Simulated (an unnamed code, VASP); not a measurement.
## TiAl in two plane-wave programs

Aim: how closely do two programs agree when they are given the same cell, functional and k mesh? The cell is taken from a series of runs on this material, whose earlier steps may have relaxed, scaled, displaced or heated it; both programs get it as it stands.

Method: plane waves, with VASP 6.6.1 beside it; PBEsol, in the unnamed code.

**1. Set-up**

The structure is hexagonal, space group P-6m2 (No. 187). The conventional cell has a = 2.846 Å, b = 2.846 Å, c = 4.621 Å, α = 90.00°, β = 90.00°, γ = 120.00°. Nearest to Ti lie 6 Al at 2.84 Å and 6 Ti at 2.85 Å. Nearest to Al lie 6 Ti at 2.84 Å and 6 Al at 2.85 Å. Farther neighbours are not listed.

**2. VASP: zone-centre phonons, PBEsol**

Second derivatives magnify differences that forces hide, and they need a tight electronic threshold.

Lines of VASP's logs that name or quote its potential files are left out.

Input file INCAR:

```
SYSTEM = TiAl
PREC = Accurate
ENCUT = 500
EDIFF = 1E-08
NELM = 120
ISMEAR = 1
SIGMA = 0.15
LREAL = .FALSE.
ALGO = Normal
GGA = PS
NBANDS = 13
LASPH = .TRUE.
LORBIT = 11
LWAVE = .FALSE.
LCHARG = .FALSE.
ISIF = 2
IBRION = 8
GGA_COMPAT = .FALSE.
KPAR = 2
```

Input file POSCAR:

```
TiAl
1.0
    2.8463351420      0.0000000000      0.0000000000
   -1.4231675710      2.4649985407      0.0000000000
    0.0000000000      0.0000000000      4.6209397166
Ti Al
1 1
Direct
    0.0000000000      0.0000000000      0.0000000000
    0.3333333333      0.6666666667      0.5000000000
```

Input file KPOINTS:

```
Automatic mesh
0
Gamma
18 18 8
0 0 0
```

The projector-augmented-wave data sets are Ti_sv and Al (PBE family, release 64).

On the command line:

```bash
$ mpirun -np 2 vasp_std
```

Numbers of over 12 decimals in the logs are rounded to 6 here.

What it wrote:

```text
[banner, memory and clock lines left out]
running    2 mpi-ranks, on    1 nodes
 distrk:  each k-point on    1 cores,    2 groups
 distr:  one band on    1 cores,    1 groups

 POSCAR found type information on POSCAR TiAl
 POSCAR found :  2 types and       2 ions
|                                                                             |
|               ----> ADVICE to this user running VASP <----                  |
|                                                                             |
|     You enforced a specific xc type in the INCAR file but a different       |
|     [... a line on the potential file left out ...]
|     I HOPE YOU KNOW WHAT YOU ARE DOING!                                     |
|                                                                             |

 LDA part: xc-table for (Slater+PW92), standard interpolation
 POSCAR, INCAR and KPOINTS ok, starting setup
 FFT: planning ... GRIDC
 FFT: planning ... GRID_SOFT
 FFT: planning ... GRID
 WAVECAR not read
 entering main loop
       N       E                     dE             d eps       ncg     rms          rms(c)
DAV:   1     0.958155542083E+02    0.95816E+02   -0.70953E+03  4820   0.113E+03
DAV:   2    -0.868636943518E+01   -0.10450E+03   -0.10074E+03  5020   0.306E+02
DAV:   3    -0.143398176176E+02   -0.56534E+01   -0.54962E+01  7139   0.692E+01
DAV:   4    -0.145307784045E+02   -0.19096E+00   -0.19038E+00  5688   0.111E+01
DAV:   5    -0.145387879821E+02   -0.80096E-02   -0.80084E-02  7116   0.212E+00    0.974E+00
DAV:   6    -0.132144794997E+02    0.13243E+01   -0.71904E+00  5730   0.329E+01    0.369E+00
DAV:   7    -0.129626215882E+02    0.25186E+00   -0.90499E-01  5386   0.105E+01    0.208E+00
DAV:   8    -0.129371160933E+02    0.25505E-01   -0.18965E-01  5470   0.498E+00    0.815E-01
DAV:   9    -0.129356488274E+02    0.14673E-02   -0.54372E-02  5418   0.337E+00    0.435E-01
DAV:  10    -0.129330272059E+02    0.26216E-02   -0.78352E-03  5433   0.114E+00    0.748E-02
DAV:  11    -0.129330947722E+02   -0.67566E-04   -0.94083E-04  6683   0.311E-01    0.605E-02
DAV:  12    -0.129330907630E+02    0.40093E-05   -0.37518E-05  5321   0.582E-02    0.363E-02
DAV:  13    -0.129330832486E+02    0.75143E-05   -0.12511E-05  5685   0.439E-02    0.165E-02
DAV:  14    -0.129330827338E+02    0.51479E-06   -0.23836E-06  5730   0.151E-02    0.255E-03
DAV:  15    -0.129330825742E+02    0.15962E-06   -0.13072E-07  5320   0.384E-03    0.174E-03
DAV:  16    -0.129330825942E+02   -0.19982E-07   -0.14174E-08  5084   0.141E-03    0.192E-04
DAV:  17    -0.129330825975E+02   -0.32855E-08   -0.13068E-09  2680   0.362E-04
   1 F= -.12933083E+02 E0= -.12932523E+02  d E =-.167814E-02
 Linear response reoptimize wavefunctions to high precision
DAV:   1    -0.129330825981E+02   -0.58890E-09   -0.40152E-10  2894   0.189E-04
DAV:   2    -0.129330825981E+02    0.20009E-10   -0.10071E-10  2615   0.926E-05
 Linear response DOF=           4
 Linear response progress:
  Degree of freedom:   1/  4
       N       E                     dE             d eps       ncg     rms          rms(c)
RMM:   1    -0.567233105211E+00   -0.56723E+00    0.32670E+01 21422   0.162E+02
RMM:   2    -0.522861603499E+00    0.44372E-01   -0.42039E-01 36816   0.550E+00    0.245E-01
RMM:   3    -0.520118000177E+00    0.27436E-02   -0.21569E-02 41407   0.130E+00    0.111E-01
RMM:   4    -0.520185950712E+00   -0.67951E-04   -0.10508E-02 47020   0.563E-01    0.158E-02
RMM:   5    -0.520929948119E+00   -0.74400E-03   -0.11003E-03 50862   0.187E-01    0.113E-02
RMM:   6    -0.521539976272E+00   -0.61003E-03   -0.18838E-04 48674   0.655E-02    0.388E-03
RMM:   7    -0.521716492978E+00   -0.17652E-03   -0.22352E-05 49232   0.242E-02    0.778E-04
RMM:   8    -0.521738343705E+00   -0.21851E-04   -0.57880E-06 52664   0.102E-02    0.452E-04
RMM:   9    -0.521760057143E+00   -0.21713E-04   -0.21756E-06 48306   0.434E-03    0.221E-04
RMM:  10    -0.521755610323E+00    0.44468E-05   -0.14489E-06 51117   0.233E-03    0.566E-05
RMM:  11    -0.521755220455E+00    0.38987E-06   -0.10454E-06 53642   0.112E-03    0.909E-05
RMM:  12    -0.521758230424E+00   -0.30100E-05   -0.11106E-06 48046   0.729E-04    0.227E-05
RMM:  13    -0.521758943634E+00   -0.71321E-06   -0.97053E-07 51816   0.455E-04    0.868E-06
RMM:  14    -0.521758875103E+00    0.68532E-07   -0.92706E-07 53388   0.340E-04    0.156E-05
RMM:  15    -0.521759075132E+00   -0.20003E-06   -0.82667E-07 49348   0.271E-04    0.130E-05
RMM:  16    -0.521759085262E+00   -0.10130E-07   -0.69696E-07 52017   0.235E-04    0.141E-05
RMM:  17    -0.521759089075E+00   -0.38129E-08   -0.63595E-07 43592   0.211E-04    0.149E-05
 first order change of Fermi-energy  -0.14772E-04
 force on displaced ion       1 direction 1 :  -2.109  -0.000   0.000
 Linear response progress:
  Degree of freedom:   2/  4
       N       E                     dE             d eps       ncg     rms          rms(c)
RMM:   1    -0.869475376932E+00   -0.86948E+00    0.13246E+01  7105   0.154E+02
RMM:   2    -0.801248844273E+00    0.68227E-01   -0.37489E-01 11633   0.502E+00    0.227E-01
RMM:   3    -0.800603141749E+00    0.64570E-03   -0.26234E-02 13019   0.127E+00    0.104E-01
RMM:   4    -0.801870729169E+00   -0.12676E-02   -0.17593E-02 15411   0.590E-01    0.285E-02
RMM:   5    -0.802914840324E+00   -0.10441E-02   -0.59585E-04 15493   0.154E-01    0.145E-02
RMM:   6    -0.803952416200E+00   -0.10376E-02   -0.19886E-04 14444   0.753E-02    0.406E-03
RMM:   7    -0.803769640429E+00    0.18278E-03   -0.41713E-05 15160   0.301E-02    0.254E-03
RMM:   8    -0.803913152457E+00   -0.14351E-03   -0.24216E-05 15690   0.161E-02    0.461E-04
RMM:   9    -0.803937224391E+00   -0.24072E-04   -0.13027E-05 15920   0.809E-03    0.148E-04
RMM:  10    -0.803934980614E+00    0.22438E-05   -0.90827E-06 16516   0.547E-03    0.169E-04
RMM:  11    -0.803939053401E+00   -0.40728E-05   -0.71213E-06 15813   0.393E-03    0.630E-05
RMM:  12    -0.803940531485E+00   -0.14781E-05   -0.56286E-06 16121   0.316E-03    0.569E-05
RMM:  13    -0.803944006444E+00   -0.34750E-05   -0.41338E-06 14847   0.261E-03    0.197E-05
RMM:  14    -0.803943579027E+00    0.42742E-06   -0.36073E-06 15426   0.219E-03    0.143E-05
RMM:  15    -0.803943707557E+00   -0.12853E-06   -0.30732E-06 17046   0.188E-03    0.224E-05
RMM:  16    -0.803943434871E+00    0.27269E-06   -0.25755E-06 14543   0.165E-03    0.370E-05
RMM:  17    -0.803943509409E+00   -0.74537E-07   -0.21484E-06 16594   0.144E-03    0.435E-05
RMM:  18    -0.803943635728E+00   -0.12632E-06   -0.18611E-06 14194   0.129E-03    0.538E-05
RMM:  19    -0.803943569582E+00    0.66146E-07   -0.16382E-06 13677   0.115E-03    0.647E-05
RMM:  20    -0.803943528276E+00    0.41306E-07   -0.14892E-06 13973   0.103E-03    0.732E-05
RMM:  21    -0.803943752099E+00   -0.22382E-06   -0.13534E-06 15455   0.943E-04    0.669E-05
RMM:  22    -0.803943825835E+00   -0.73736E-07   -0.12697E-06 13622   0.841E-04    0.667E-05
 first order change of Fermi-energy  -0.83730E-03
 force on displaced ion       1 direction 3 :  -0.000  -0.000  -7.491
 Linear response progress:
  Degree of freedom:   3/  4
       N       E                     dE             d eps       ncg     rms          rms(c)
RMM:   1    -0.293642308832E-02   -0.29364E-02   -0.19683E-03 40757   0.400E-01
RMM:   2    -0.297090484764E-02   -0.34482E-04   -0.13453E-04 43139   0.793E-02    0.330E-02
RMM:   3    -0.295290349504E-02    0.18001E-04   -0.21504E-05 45508   0.284E-02    0.197E-02
RMM:   4    -0.295366813156E-02   -0.76464E-06   -0.41652E-06 42644   0.172E-02    0.443E-03
RMM:   5    -0.295481641626E-02   -0.11483E-05   -0.12713E-06 46032   0.674E-03    0.695E-04
RMM:   6    -0.295556750922E-02   -0.75109E-06   -0.15234E-07 52156   0.261E-03    0.197E-04
RMM:   7    -0.295589417896E-02   -0.32667E-06   -0.23951E-08 51553   0.847E-04    0.499E-05
RMM:   8    -0.295596800956E-02   -0.73831E-07   -0.25511E-09 51297   0.380E-04    0.232E-05
RMM:   9    -0.295599009471E-02   -0.22085E-07   -0.74035E-09 52071   0.179E-04    0.141E-05
RMM:  10    -0.295601876650E-02   -0.28672E-07    0.89656E-10 51858   0.923E-05    0.273E-06
RMM:  11    -0.295601340053E-02    0.53660E-08   -0.22539E-09 52179   0.457E-05    0.243E-06
 first order change of Fermi-energy  -0.50542E-04
 force on displaced ion       2 direction 1 :  -2.105  -0.000   0.000
 Linear response progress:
  Degree of freedom:   4/  4
       N       E                     dE             d eps       ncg     rms          rms(c)
RMM:   1    -0.151879464000E-01   -0.15188E-01    0.20861E-02 12497   0.178E+00
RMM:   2    -0.128549443176E-01    0.23330E-02   -0.24887E-03 13557   0.327E-01    0.731E-02
RMM:   3    -0.126896903679E-01    0.16525E-03   -0.95162E-04 13601   0.170E-01    0.306E-02
RMM:   4    -0.128040358492E-01   -0.11435E-03   -0.23443E-04 14334   0.899E-02    0.130E-02
RMM:   5    -0.128286828267E-01   -0.24647E-04   -0.36615E-05 14933   0.407E-02    0.313E-03
RMM:   6    -0.128479592491E-01   -0.19276E-04   -0.77742E-06 15627   0.189E-02    0.123E-03
RMM:   7    -0.128469822870E-01    0.97696E-06   -0.22438E-06 15665   0.776E-03    0.645E-04
RMM:   8    -0.128462264646E-01    0.75582E-06   -0.11022E-06 16612   0.305E-03    0.560E-04
RMM:   9    -0.128463274426E-01   -0.10098E-06   -0.32525E-07 16601   0.108E-03    0.677E-04
RMM:  10    -0.128441102090E-01    0.22172E-05   -0.11017E-07 13665   0.112E-03    0.980E-05
RMM:  11    -0.128441949178E-01   -0.84709E-07   -0.16763E-07 15544   0.418E-04    0.588E-05
RMM:  12    -0.128443194711E-01   -0.12455E-06   -0.59380E-09 15550   0.203E-04    0.246E-05
RMM:  13    -0.128443617775E-01   -0.42306E-07    0.44586E-10 15714   0.103E-04    0.822E-06
RMM:  14    -0.128443641267E-01   -0.23493E-08   -0.58875E-09 17300   0.478E-05    0.506E-06
 first order change of Fermi-energy   0.14540E-02
 force on displaced ion       2 direction 3 :   0.000  -0.000  -7.463
 Linear response finished
```

Parts of OUTCAR (step 2):

```text
ion  position               nearest neighbor table
   1  0.000  0.000  0.000-   2 2.84   2 2.84   2 2.84   2 2.84   2 2.84   2 2.84
   2  0.333  0.667  0.500-   1 2.84   1 2.84   1 2.84   1 2.84   1 2.84   1 2.84

  LATTYP: Found a hexagonal cell.
 ALAT       =     2.8463351420
 C/A-ratio  =     1.6234700013

 Subroutine GETGRP returns: Found 12 space group operations
 (whereof 12 operations were pure point group operations)

The static configuration has the point symmetry D_3h.

 Found    185 irreducible k-points:

   k-points           NKPTS =    185   k-points in BZ     NKDIM =    185   number of bands    NBANDS=     13

   dimension x,y,z NGX =    24 NGY =   24 NGZ =   36
   dimension x,y,z NGXF=    48 NGYF=   48 NGZF=   72

   ENCUT  =  500.0 eV  36.75 Ry    6.06 a.u.   5.19  5.19  8.43*2*pi/ulx,y,z

   NELECT =      15.0000    total number of electrons

 k-points in reciprocal lattice and weights: Automatic mesh
   0.00000000  0.00000000  0.00000000       0.000
   0.05555556  0.00000000  0.00000000       0.002
   0.11111111  0.00000000  0.00000000       0.002
   0.16666667  0.00000000  0.00000000       0.002
   0.22222222  0.00000000  0.00000000       0.002
   0.27777778  0.00000000  0.00000000       0.002
   0.33333333  0.00000000  0.00000000       0.002
   0.38888889  0.00000000  0.00000000       0.002
   0.44444444  0.00000000  0.00000000       0.002
[...]
0.33333333  0.27777778  0.50000000       0.005
   0.33333333  0.33333333  0.50000000       0.001

 average (electrostatic) potential at core
       1 -72.1139       2 -71.2296

  Total       -0.0131775     -0.0131775      0.0106470      0.0000000      0.0000000     -0.0000000
  in kB       -0.6511949     -0.6511949      0.5261426      0.0000000      0.0000000     -0.0000000
  external PRESSURE =      -0.2587491 kB  Pullay stress =       0.0000000 kB

  energy-cutoff  :      500.00
  volume of cell :       32.42
      direct lattice vectors                 reciprocal lattice vectors
     2.846335142  0.000000000  0.000000000     0.351328972  0.202839877  0.000000000
    -1.423167571  2.464998541  0.000000000     0.000000000  0.405679753  0.000000000
     0.000000000  0.000000000  4.620939717     0.000000000  0.000000000  0.216406199

 POSITION                                       TOTAL-FORCE (eV/Angst)
 -----------------------------------------------------------------------------------
      0.00000      0.00000      0.00000         0.000000      0.000000      0.000000
     -0.00000      1.64333      2.31047        -0.000000      0.000000      0.000000
 -----------------------------------------------------------------------------------
    total drift:                                0.000000     -0.000000      0.000000

 Eigenvectors and eigenvalues of the dynamical matrix
 ----------------------------------------------------

   1 f  =   10.287941 THz    64.641040 2PiTHz  343.168775 cm-1    42.547486 meV
             X         Y         Z           dx          dy          dz
      0.000000  0.000000  0.000000     0.000000    0.000000   -0.601060
     -0.000000  1.643332  2.310470    -0.000000    0.000000    0.799204

   2 f  =    5.461743 THz    34.317142 2PiTHz  182.184128 cm-1    22.587943 meV
             X         Y         Z           dx          dy          dz
      0.000000  0.000000  0.000000    -0.000000    0.600697    0.000000
     -0.000000  1.643332  2.310470    -0.000000   -0.799477    0.000000

   3 f  =    5.461743 THz    34.317142 2PiTHz  182.184128 cm-1    22.587943 meV
             X         Y         Z           dx          dy          dz
      0.000000  0.000000  0.000000     0.600697    0.000000    0.000000
     -0.000000  1.643332  2.310470    -0.799477    0.000000    0.000000

   4 f/i=    0.002398 THz     0.015069 2PiTHz    0.080001 cm-1     0.009919 meV
             X         Y         Z           dx          dy          dz
      0.000000  0.000000  0.000000     0.799477    0.000000   -0.000000
     -0.000000  1.643332  2.310470     0.600697   -0.000000    0.000000

   5 f/i=    0.002398 THz     0.015069 2PiTHz    0.080001 cm-1     0.009919 meV
             X         Y         Z           dx          dy          dz
      0.000000  0.000000  0.000000     0.000000   -0.799477    0.000000
     -0.000000  1.643332  2.310470     0.000000   -0.600697    0.000000

   6 f/i=    0.009201 THz     0.057811 2PiTHz    0.306909 cm-1     0.038052 meV
             X         Y         Z           dx          dy          dz
      0.000000  0.000000  0.000000    -0.000000    0.000000    0.799204
     -0.000000  1.643332  2.310470     0.000000    0.000000    0.601060

 ELASTIC MODULI CONTR FROM IONIC RELAXATION (kBar)
 Direction    XX          YY          ZZ          XY          YZ          ZX
 --------------------------------------------------------------------------------
 XX        -260.7124    260.7124      0.0000      0.0000     -0.0000      0.0000
 YY         260.7124   -260.7124      0.0000     -0.0000      0.0000      0.0000
 ZZ           0.0000      0.0000      0.0000      0.0000      0.0000      0.0000
 XY           0.0000     -0.0000      0.0000   -260.7124      0.0000      0.0000
 YZ          -0.0000      0.0000      0.0000      0.0000     -0.0000      0.0000
 ZX           0.0000      0.0000      0.0000      0.0000      0.0000      0.0000
 --------------------------------------------------------------------------------
```

[end of part 1 of 2]

[Lines on the potential files, build, host, timing and source positions are cut from VASP's logs without a mark.]

[Logs are printed without paths, hosts, clocks, repeated set-up lines and the standing remarks that a program may print on its own settings, such as how far it seeks lower states.]

[Hosts, paths, dates, database ids (printed as entryN), source tags and the programs' standing remarks are cut or masked in the printed files.]

[VASP runs that did not converge can be left out without a line of their own.]
